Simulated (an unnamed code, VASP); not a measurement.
**Sr2Li4Ca2Si25SnO58 (glassy 78SiO2-6Li2O-6CaO-6SrO-3SnO2 (mol %)): VASP beside the unnamed code**

Wanted: the spread between two codes on one cell, functional and k mesh. Of the first pair: The structure shown is the start of the unnamed-code relaxation below; VASP solves that cell, so the two are compared at the walk's first step.

Program: the unnamed code. Level of theory: plane waves, with VASP 6.6.1 beside it; PBE. Results are calculated unless marked as measured.

### 1. The structure

The cell holds 92 atoms: 25 Si, 4 Li, 2 Ca, 2 Sr, 1 Sn and 58 O. Cell: a = 10.789 Å, b = 10.789 Å, c = 10.789 Å, α = 90.0°, β = 90.0°, γ = 90.0°. As first built, before any earlier steps moved the atoms or strained the cell (in the runner's words): 92 atoms (25 Si, 4 Li, 2 Ca, 2 Sr, 1 Sn, 58 O) placed at random at 2.57 g/cm^3, melted at 4000 K for 10 ps at fixed volume with the Morse and Coulomb pair potential with partial charges (Pedone, Malavasi, Menziani, Cormack and Segre, J. Phys. Chem. B 110, 11780 (2006)). Quenched from 4000 K to 300 K at 10 K/ps and fixed volume, held 10 ps at zero pressure.

### 2. The unnamed code: relaxation, PBE

The unnamed code runs on its default PAW (the set named soft_2) files.

The two programs are compared at the cell with which this relaxation starts, whose forces are those of its first step.

input.yaml

```yaml
crystal:
  lattice:
    - [10.78874, 0.0, 0.0]
    - [0.0, 10.78874, 0.0]
    - [0.0, 0.0, 10.78874]
  atoms:
    - { symbol: Si, position: [0.90194, 0.14834, 0.47727] }
    - { symbol: Si, position: [0.70661, 0.25258, 0.28925] }
    - { symbol: Si, position: [0.57611, 0.194, 0.04006] }
    - { symbol: Si, position: [0.84461, 0.67084, 0.48695] }
    - { symbol: Si, position: [0.2243, 0.92616, 0.54932] }
    - { symbol: Si, position: [0.33496, 0.1319, 0.19653] }
    - { symbol: Si, position: [0.6115, 0.9854, 0.64108] }
    - { symbol: Si, position: [0.45248, 0.86035, 0.21174] }
    - { symbol: Si, position: [0.19084, 0.72674, 0.19022] }
    - { symbol: Si, position: [0.57855, 0.66825, 0.84601] }
    - { symbol: Si, position: [0.08289, 0.13527, 0.03774] }
    - { symbol: Si, position: [0.83602, 0.69202, 0.98756] }
    - { symbol: Si, position: [0.51108, 0.93858, 0.94247] }
    - { symbol: Si, position: [0.69235, 0.48871, 0.6508] }
    - { symbol: Si, position: [0.48773, 0.78666, 0.47116] }
    - { symbol: Si, position: [0.47262, 0.45529, 0.01312] }
    - { symbol: Si, position: [0.31957, 0.30677, 0.62729] }
    - { symbol: Si, position: [0.11669, 0.66871, 0.92106] }
    - { symbol: Si, position: [0.87857, 0.92031, 0.65057] }
    - { symbol: Si, position: [0.35453, 0.6062, 0.61902] }
    - { symbol: Si, position: [0.12182, 0.67675, 0.46017] }
    - { symbol: Si, position: [0.8927, 0.29979, 0.73101] }
    - { symbol: Si, position: [0.12344, 0.94281, 0.81794] }
    - { symbol: Si, position: [0.17169, 0.19621, 0.42271] }
    - { symbol: Si, position: [0.57, 0.24433, 0.52313] }
    - { symbol: Li, position: [0.34912, 0.08778, 0.79753] }
    - { symbol: Li, position: [0.06489, 0.49865, 0.66326] }
    - { symbol: Li, position: [0.38114, 0.87001, 0.7656] }
    - { symbol: Li, position: [0.2251, 0.93233, 0.05948] }
    - { symbol: Ca, position: [0.67656, 0.58128, 0.24867] }
[... 56 atom lines left out ...]
    - { symbol: O, position: [0.35583, 0.45162, 0.63074] }
    - { symbol: O, position: [0.28187, 0.26227, 0.76186] }
    - { symbol: O, position: [0.12486, 0.82438, 0.49926] }
    - { symbol: O, position: [0.88863, 0.23301, 0.60128] }
    - { symbol: O, position: [0.11259, 0.85254, 0.18213] }
    - { symbol: O, position: [0.58644, 0.86344, 0.55438] }
kpoints:
  mp_grid: { grid: [1, 1, 1] }
hamiltonian:
  xc: pbe
scf:
  occupations: { method: fixed }
output:
  forces: true
relax:
  f_tol: 0.05
  max_steps: 150
  cell: {}
```

Started as:

```
dft run input.yaml --threads 4 --pin off --max-ram 8192MiB --backend cpu --events-out ev --progress --plain --runs-dir out
```

Numbers of over 12 decimals in the logs are rounded to 6 here.

The program printed:

```text
Engine: dft, aarch64-unknown-linux-gnu
Pseudopotentials: kind: paw
Pseudopotential: Si, paw, valence charge 4, recommended cutoff 420 eV (normal), Si.paw
Pseudopotential: Li, paw, valence charge 3, recommended cutoff 420 eV (normal), Li.paw
Pseudopotential: Ca, paw, valence charge 10, recommended cutoff 420 eV (normal), Ca.paw
Pseudopotential: Sr, paw, valence charge 10, recommended cutoff 420 eV (normal), Sr.paw
Pseudopotential: Sn, paw, valence charge 14, recommended cutoff 420 eV (normal), Sn.paw
Pseudopotential: O, paw, valence charge 6, recommended cutoff 420 eV (normal), O.paw
Functional definition: PBE
  parameter kappa = 0.804
  parameter beta = 0.066725
  exchange = pbe_x(kappa = kappa, mu = beta*pi^2/3)
  correlation = pbe_c(beta = beta)
Crystal: 92 atoms, lattice volume = 1255.776 Å³
Basis set: ecut = 420 eV, 24573 PW (Γ), exchange–correlation on 150×150×150 points (8 copies of the dense FFT grid, shifted against one another)
Bands: 349, of which v1, the nominal top of the filled ones, is band 257 counted from 1 (256 counted from 0)
Symmetry: 1 space group operations
Space group: P1 (ITA 1), of the structure as read, at distance tolerance 1.1e-4 Å
k-points: 1
Non-local potential: Si, projectors of the file, l = 0: 2, l = 1: 2, l = 2: 2
Non-local potential: Li, projectors of the file, l = 0: 3, l = 1: 2, l = 2: 1
Non-local potential: Ca, projectors of the file, l = 0: 3, l = 1: 2, l = 2: 2
Non-local potential: Sr, projectors of the file, l = 0: 3, l = 1: 2, l = 2: 2
Non-local potential: Sn, projectors of the file, l = 0: 2, l = 1: 2, l = 2: 2, l = 3: 2
Non-local potential: O, projectors of the file, l = 0: 2, l = 1: 2, l = 2: 1
PAW form: soft (Blöchl's): semilocal exchange-correlation on the pseudo side does not see the compensation charge
PAW one-centre angular grid: Si, 110 points (default); XC on 64 Gauss nodes
PAW one-centre angular grid: Li, 110 points (default); XC on 64 Gauss nodes
PAW one-centre angular grid: Ca, 110 points (default); XC on 64 Gauss nodes
PAW one-centre angular grid: Sr, 110 points (default); XC on 64 Gauss nodes
PAW one-centre angular grid: Sn, 590 points (default); XC on 64 Gauss nodes
PAW one-centre angular grid: O, 110 points (default); XC on 64 Gauss nodes
Initial density: superposition of atomic densities (neutral atoms: chi_scale 0, normalization atom), corrected by the library's trained network
Initial wavefunctions: pseudopotential atomic-orbital guess
Functional: x = pbe(κ = 0.804, μ = 0.219515), c = pbe(β = 0.066725)
SCF iter   1: F=—  HF=-66465.252612 eV  |F-HF|=—  |Δ(HF+E_count)|=         —  Δρ=2.35e-3  dr2=1.21e-1  ethr=1.77e-3  ⟨swp⟩=5.0  Hψ=1253  notcnv=0  defer=90
preconditioner: auto → Resta (q_TF=auto, 2.351 Å⁻¹)  ε∞=3.0  [insulator: Δε(μ)=2.594 eV  Ē_g=16.533 eV  n_scr=256 (ndim 8)  ℏωp=23.4 eV  f_vac=0.160  ε∞_Penn≈3.0]
SCF iter   2: F=—  HF=-66465.244051 eV  |F-HF|=—  |Δ(HF+E_count)|=   8.56e-3  Δρ=1.28e-3  dr2=2.71e-2  ethr=2.36e-5  ⟨swp⟩=3.0  Hψ=536  notcnv=0  defer=90
SCF iter   3: F=—  HF=-66465.242966 eV  |F-HF|=—  |Δ(HF+E_count)|=   1.08e-3  Δρ=5.99e-4  dr2=7.87e-3  ethr=5.28e-6  ⟨swp⟩=3.0  Hψ=450  notcnv=0  defer=76
automatic band count: iteration 3 solves 335 bands in place of 349: the levels show a gap, and the empty bands left out lie too high to hold charge; the band table lists the bands solved (type scf.n_extra_bands for more)
SCF iter   4: F=—  HF=-66465.241833 eV  |F-HF|=—  |Δ(HF+E_count)|=   1.13e-3  Δρ=2.23e-4  dr2=7.16e-4  ethr=1.53e-6  ⟨swp⟩=3.0  Hψ=456  notcnv=0  defer=76
SCF iter   5: F=—  HF=-66465.241811 eV  |F-HF|=—  |Δ(HF+E_count)|=   2.17e-5  Δρ=1.23e-4  dr2=1.78e-4  ethr=1.39e-7  ⟨swp⟩=3.0  Hψ=452  notcnv=0  defer=76
SCF iter   6: F=—  HF=-66465.241736 eV  |F-HF|=—  |Δ(HF+E_count)|=   7.55e-5  Δρ=3.26e-5  dr2=1.39e-5  ethr=3.47e-8  ⟨swp⟩=3.0  Hψ=463  notcnv=0  defer=76
SCF iter   7: F=—  HF=-66465.240235 eV  |F-HF|=—  |Δ(HF+E_count)|=   1.50e-3  Δρ=1.65e-5  dr2=3.00e-6  ethr=2.70e-9  ⟨swp⟩=2.0  Hψ=590  notcnv=0  defer=76
SCF iter   8: F=—  HF=-66465.240236 eV  |F-HF|=—  |Δ(HF+E_count)|=   9.76e-7  Δρ=6.83e-6  dr2=5.53e-7  ethr=5.83e-10  ⟨swp⟩=2.0  Hψ=455  notcnv=0  defer=76
SCF iter   9: F=-66465.240236 eV  HF=-66465.240236 eV  |F-HF|=2.02e-9  |Δ(HF+E_count)|=   1.32e-7  Δρ=2.30e-6  dr2=6.39e-8  ethr=1.95e-11  ⟨swp⟩=3.0  Hψ=1081  notcnv=0
SCF 1 converged in 9 iterations: F = -66465.240236 eV  dr2 = 6.39e-8
  greatest PAW one-centre occupation: 1.000 electrons in one spin orbital (limit 2), on the Li atom at site 27 (counted from 0), in its partial waves of l = 0
relax step   1: F+E_penalty+E_count = -66465.24023579 eV  Δ(F+E_penalty+E_count) = +0.000e0 eV  max|allowed force component| = 5.024e0 eV/Å  Δτ_max = 0.0000 Å  P = +5.373 GPa  Ω = 1255.776 Å³  (9 SCF iters, dr2 threshold 1.00e-7 eV, accepted)
Crystal: 92 atoms, lattice volume = 1264.521 Å³
[...]
atom  82  O      0.00322386    -0.00336467     0.00033799
  atom  83  O      0.01023274     0.00451783    -0.00167594
  atom  84  O     -0.00228963    -0.00410101     0.00231015
  atom  85  O     -0.01634340     0.00463560    -0.01789686
  atom  86  O      0.00047662     0.01726834     0.00936800
  atom  87  O      0.02306933    -0.00521452     0.00256690
  atom  88  O     -0.00925160     0.00931835    -0.00026251
  atom  89  O      0.00280588     0.00388237     0.00245904
  atom  90  O      0.00037730    -0.01209586    -0.01146677
  atom  91  O     -0.00556834    -0.00687652     0.00779956
  atom  92  O     -0.00076018    -0.00142582    -0.00256383
  max |Σ_I F_I| component: 5.64e-5 eV/Å
--- Stress (GPa, compression-positive) ---
       -0.029484      -0.001807      -0.003283
       -0.001805      -0.019111      -0.003935
       -0.003282      -0.003935      -0.007968
  P = ⅓ Tr σ = -0.0189 GPa (-0.189 kbar)
--- Relaxed structure (17 steps of the walk, 16 accepted, 2 SCFs on fresh bases) ---
  F+E_penalty+E_count = -66474.26929942 eV   max|allowed force component| = 3.441e-2 eV/Å   (the final SCF, on the basis selected at the relaxed cell)
  cell:  # Å, volume = 1266.2846 Å³
    - [11.051611, -0.021744, 0.036696]
    - [-0.021744, 10.427200, -0.155008]
    - [0.036696, -0.155008, 10.990960]
  atoms:
    - { symbol: Si, position: [0.907223, 0.158171, 0.479293] }
    - { symbol: Si, position: [0.719110, 0.251890, 0.291939] }
    - { symbol: Si, position: [0.561953, 0.180468, 0.070893] }
    - { symbol: Si, position: [0.853604, 0.675900, 0.482235] }
    - { symbol: Si, position: [0.220198, 0.920884, 0.548023] }
    - { symbol: Si, position: [0.311584, 0.118106, 0.202159] }
    - { symbol: Si, position: [0.604172, 0.993646, 0.643058] }
    - { symbol: Si, position: [0.427955, 0.846212, 0.221297] }
    - { symbol: Si, position: [0.180039, 0.716802, 0.189241] }
    - { symbol: Si, position: [0.600626, 0.655639, 0.849008] }
    - { symbol: Si, position: [0.084436, 0.144887, 0.022863] }
    - { symbol: Si, position: [0.834766, 0.699327, 0.999973] }
    - { symbol: Si, position: [0.504226, 0.916165, 0.972242] }
    - { symbol: Si, position: [0.707552, 0.499632, 0.639064] }
    - { symbol: Si, position: [0.477450, 0.796510, 0.481519] }
    - { symbol: Si, position: [0.482032, 0.446396, 0.019655] }
    - { symbol: Si, position: [0.326705, 0.315932, 0.622769] }
    - { symbol: Si, position: [0.104145, 0.661322, 0.932594] }
    - { symbol: Si, position: [0.866225, 0.923152, 0.642662] }
    - { symbol: Si, position: [0.351144, 0.610354, 0.612991] }
    - { symbol: Si, position: [0.121058, 0.665905, 0.454468] }
    - { symbol: Si, position: [0.904870, 0.322397, 0.733759] }
    - { symbol: Si, position: [0.101764, 0.933516, 0.808247] }
    - { symbol: Si, position: [0.176615, 0.196198, 0.435803] }
    - { symbol: Si, position: [0.576697, 0.251972, 0.525380] }
    - { symbol: Li, position: [0.380078, 0.104395, 0.823108] }
    - { symbol: Li, position: [0.078605, 0.521121, 0.664691] }
    - { symbol: Li, position: [0.394140, 0.866947, 0.773609] }
    - { symbol: Li, position: [0.221065, 0.918418, 0.036043] }
    - { symbol: Ca, position: [0.677299, 0.572669, 0.258946] }
    - { symbol: Ca, position: [0.813123, 0.040672, 0.920939] }
    - { symbol: Sr, position: [0.874323, 0.388294, 0.044903] }
    - { symbol: Sr, position: [0.908521, 0.916546, 0.228602] }
    - { symbol: Sn, position: [0.203341, 0.379735, 0.872183] }
    - { symbol: O, position: [0.738536, 0.661975, 0.894031] }
    - { symbol: O, position: [0.095980, 0.299240, -0.00135571] }
    - { symbol: O, position: [0.810239, 0.154292, 0.366223] }
    - { symbol: O, position: [0.826296, 0.458237, 0.717647] }
    - { symbol: O, position: [0.552823, 0.805455, 0.873537] }
    - { symbol: O, position: [0.200225, 0.062763, 0.501685] }
    - { symbol: O, position: [0.429028, 0.177880, 0.135490] }
    - { symbol: O, position: [0.209882, 0.313366, 0.530751] }
    - { symbol: O, position: [0.116994, 0.062417, 0.893536] }
    - { symbol: O, position: [0.432310, 0.236754, 0.551257] }
    - { symbol: O, position: [0.147056, 0.635214, 0.311499] }
    - { symbol: O, position: [0.359996, 0.711557, 0.719191] }
    - { symbol: O, position: [0.198916, 0.097909, 0.107299] }
    - { symbol: O, position: [0.782564, 0.379266, 0.246977] }
    - { symbol: O, position: [0.129280, 0.812547, 0.895522] }
    - { symbol: O, position: [0.826506, 0.738442, 0.355593] }
    - { symbol: O, position: [0.569360, 0.309993, 0.992466] }
    - { symbol: O, position: [0.032280, 0.194842, 0.406054] }
    - { symbol: O, position: [0.519231, 0.549035, 0.913841] }
    - { symbol: O, position: [0.620425, 0.606139, 0.706492] }
    - { symbol: O, position: [0.853653, 0.243395, 0.847186] }
    - { symbol: O, position: [0.740661, 0.973174, 0.710027] }
    - { symbol: O, position: [0.327433, 0.738406, 0.188434] }
    - { symbol: O, position: [0.910131, 0.00917629, 0.527566] }
[...]
- { symbol: O, position: [0.523638, 0.859838, 0.109572] }
    - { symbol: O, position: [0.952136, 0.112060, 0.073661] }
    - { symbol: O, position: [0.368229, 0.461619, 0.652916] }
    - { symbol: O, position: [0.293245, 0.255183, 0.755983] }
    - { symbol: O, position: [0.122366, 0.822054, 0.484434] }
    - { symbol: O, position: [0.886048, 0.251406, 0.596318] }
    - { symbol: O, position: [0.108985, 0.848386, 0.176075] }
    - { symbol: O, position: [0.589156, 0.862162, 0.555926] }
```

It took 6.2 min on 4 threads of Arm Neoverse N1, shared host; peak memory 1.5 GiB.

### 3. VASP: single point, PBE, start cell, pair 1

The same cell, functional and mesh now go to VASP, with its own data sets.

Lines of VASP's logs that name or quote its potential files are left out.

INCAR

```
SYSTEM = Sr2Li4Ca2Si25SnO58
PREC = Accurate
ENCUT = 650
EDIFF = 1E-06
NELM = 120
ISMEAR = 0
SIGMA = 0.01
LREAL = Auto
ALGO = Normal
GGA = PE
NBANDS = 328
LORBIT = 11
LWAVE = .FALSE.
LCHARG = .FALSE.
ISIF = 2
LASPH = .TRUE.
GGA_COMPAT = .FALSE.
EFERMI = MIDGAP
NCORE = 2
```

POSCAR

```
Sr2Li4Ca2Si25SnO58
1.0
   10.7887400000      0.0000000000      0.0000000000
    0.0000000000     10.7887400000      0.0000000000
    0.0000000000      0.0000000000     10.7887400000
Si Li Ca Sr Sn O
25 4 2 2 1 58
Direct
    0.9019403563      0.1483398432      0.4772661126
    0.7066070737      0.2525781509      0.2892460102
    0.5761099072      0.1939985578      0.0400602851
    0.8446120678      0.6708382999      0.4869521371
    0.2242986669      0.9261600521      0.5493227198
    0.3349603383      0.1318967739      0.1965289737
    0.6114986551      0.9853977388      0.6410757883
    0.4524810126      0.8603506990      0.2117392763
    0.1908378550      0.7267391744      0.1902168372
    0.5785476339      0.6682522704      0.8460116751
    0.0828919781      0.1352706618      0.0377430543
    0.8360197762      0.6920177889      0.9875573978
    0.5110791436      0.9385804088      0.9424733565
    0.6923514701      0.4887132325      0.6507988885
    0.4877307267      0.7866627614      0.4711578924
    0.4726223822      0.4552894963      0.0131155260
    0.3195739261      0.3067735435      0.6272928998
    0.1166864713      0.6687064476      0.9210621444
    0.8785734015      0.9203113617      0.6505671654
    0.3545270347      0.6061968311      0.6190157516
    0.1218214546      0.6767518728      0.4601742187
    0.8926992401      0.2997940445      0.7310121479
    0.1234435161      0.9428070377      0.8179361075
    0.1716882602      0.1962138303      0.4227092320
    0.5700016869      0.2443288095      0.5231287435
    0.3491232526      0.0877767005      0.7975259391
    0.0648917297      0.4986495179      0.6632563209
    0.3811381125      0.8700089167      0.7656037684
    0.2250957943      0.9323331548      0.0594786787
    0.6765572254      0.5812819662      0.2486666654
[... 56 atom lines left out ...]
    0.3558339528      0.4516190028      0.6307409392
    0.2818679475      0.2622734444      0.7618591235
    0.1248616613      0.8243780089      0.4992612668
    0.8886301830      0.2330114545      0.6012843020
    0.1125896073      0.8525369969      0.1821343364
    0.5864354874      0.8634372503      0.5543835517
```

KPOINTS

```
Automatic mesh
0
Gamma
1 1 1
0 0 0
```

Potentials, in the order of the species: Si, Li_sv, Ca_sv, Sr_sv, Sn_d and O (PBE family, release 64).

Started as:

```
mpirun -np 8 vasp_gam
```

The program printed:

```text
[banner, memory and clock lines left out]
running    8 mpi-ranks, on    1 nodes
[...]
LDA part: xc-table for (Slater+PW92), standard interpolation
 POSCAR, INCAR and KPOINTS ok, starting setup
[...]
entering main loop
       N       E                     dE             d eps       ncg     rms          rms(c)
DAV:   1     0.646950234186E+04    0.64695E+04   -0.32685E+05   656   0.192E+03
DAV:   2    -0.584941506480E+02   -0.65280E+04   -0.62060E+04   800   0.466E+02
DAV:   3    -0.745753009988E+03   -0.68726E+03   -0.67943E+03   752   0.173E+02
DAV:   4    -0.779538303132E+03   -0.33785E+02   -0.33572E+02   816   0.365E+01
[...]
DAV:  17    -0.680158099092E+03   -0.16777E-04   -0.27616E-04   840   0.402E-02    0.214E-02
DAV:  18    -0.680158101185E+03   -0.20926E-05   -0.45170E-05   880   0.135E-02    0.175E-02
DAV:  19    -0.680158101779E+03   -0.59415E-06   -0.83583E-06   736   0.887E-03
   1 F= -.68015810E+03 E0= -.68015810E+03  d E =0.000000E+00
```

OUTCAR, selected parts (step 3):

```text
  Total       45.8927155     29.7422526     47.5533873     -0.1436548    -16.2988726     -0.1060157
  in kB       58.5520570     37.9465466     60.6708192     -0.1832814    -20.7948584     -0.1352598
  external PRESSURE =      52.3898076 kB  Pullay stress =       0.0000000 kB

 POSITION                                       TOTAL-FORCE (eV/Angst)
 -----------------------------------------------------------------------------------
      9.73080      1.60040      5.14910         1.161732      2.002534      2.155327
      7.62340      2.72500      3.12060        -1.623793      0.160307      0.817666
      6.21550      2.09300      0.43220        -1.844163      0.755419      2.461538
      9.11230      7.23750      5.25360         1.821563      2.064474      3.337501
      2.41990      9.99210      5.92650         1.163955     -1.904560     -2.570700
      3.61380      1.42300      2.12030        -0.365132     -1.697455      2.125726
      6.59730     10.63120      6.91640        -0.157899     -0.710262     -0.752803
      4.88170      9.28210      2.28440        -5.026485      1.890612     -2.150757
      2.05890      7.84060      2.05220        -0.807339      2.216059     -1.626206
      6.24180      7.20960      9.12740         1.469772     -0.588049      1.224535
      0.89430      1.45940      0.40720         1.545721     -0.638596      1.702631
      9.01960      7.46600     10.65450         0.638594     -0.891390      0.282916
      5.51390     10.12610     10.16810        -0.165350     -1.008370      2.185011
[...]
-----------------------------------------------------------------------------------
    total drift:                               -0.022635     -0.001871      0.011027

  FREE ENERGIE OF THE ION-ELECTRON SYSTEM (eV)
  ---------------------------------------------------
  free  energy   TOTEN  =      -680.1581017788 eV

  energy  without entropy=     -680.1581017788  energy(sigma->0) =     -680.15810178

[... 3 further parts left out ...]
[key lines of the parts left out:]
E-fermi :   3.8519
```

The run ends at a pressure of 5.24 GPa, with forces up to 5.8 eV/Å.

### 4. Side by side

Known differences besides the potentials themselves: fixed occupations in the unnamed code, narrow Gaussian smearing in VASP; the cutoff is 420 eV in the unnamed code and 650 eV in VASP (PREC = Accurate, projectors in real space). Total energies have different zeros and are not compared.

Forces on 10 of the 92 atoms, those with the largest forces and the largest differences (eV/Å; atoms numbered as in POSCAR):

| atom | unnamed code x, y, z | VASP x, y, z |
| --- | --- | --- |
| Si4 | 1.823, 2.082, 3.268 | 1.822, 2.064, 3.338 |
| Si8 | -5.024, 1.913, -2.176 | -5.026, 1.891, -2.151 |
| Si15 | -2.080, 4.426, 1.539 | -2.051, 4.435, 1.502 |
| Si20 | -1.272, -1.844, -0.897 | -1.305, -1.948, -0.964 |
| Si23 | -0.893, -3.170, -2.481 | -0.873, -3.153, -2.466 |
| Si24 | 3.139, -3.209, 2.458 | 3.139, -3.218, 2.469 |
| O46 | 0.240, 1.093, 2.273 | 0.267, 1.166, 2.357 |
| O63 | 2.601, -2.158, 2.761 | 2.584, -2.166, 2.781 |
| O67 | 0.189, 4.369, 1.765 | 0.192, 4.410, 1.779 |
| O84 | -1.980, 0.385, -1.273 | -2.088, 0.408, -1.270 |

The forces differ by 28 meV/Å r.m.s., which is 2.0 % of the r.m.s. force of 1.372 eV/Å (both taken over all components).

### 5. The unnamed code: relaxation, PBE

This run makes the geometry at which the two programs are then compared. The cell compared in this pair holds 1266.28 Å³, against 1255.78 Å³ for the pair before.

The structure compared here is the end of the unnamed-code relaxation.

This is the run of step 2 again, met here at its other cell.

(Part 1 of 2 ends here.)

[Lines on the potential files, build, host, timing and source positions are cut from VASP's logs without a mark.]

[Logs are printed without paths, hosts, clocks, repeated set-up lines and the standing remarks that a program may print on its own settings, such as how far it seeks lower states.]

[Hosts, paths, dates, database ids (printed as entryN), source tags and the programs' standing remarks are cut or masked in the printed files.]

[VASP runs that did not converge can be left out without a line of their own.]
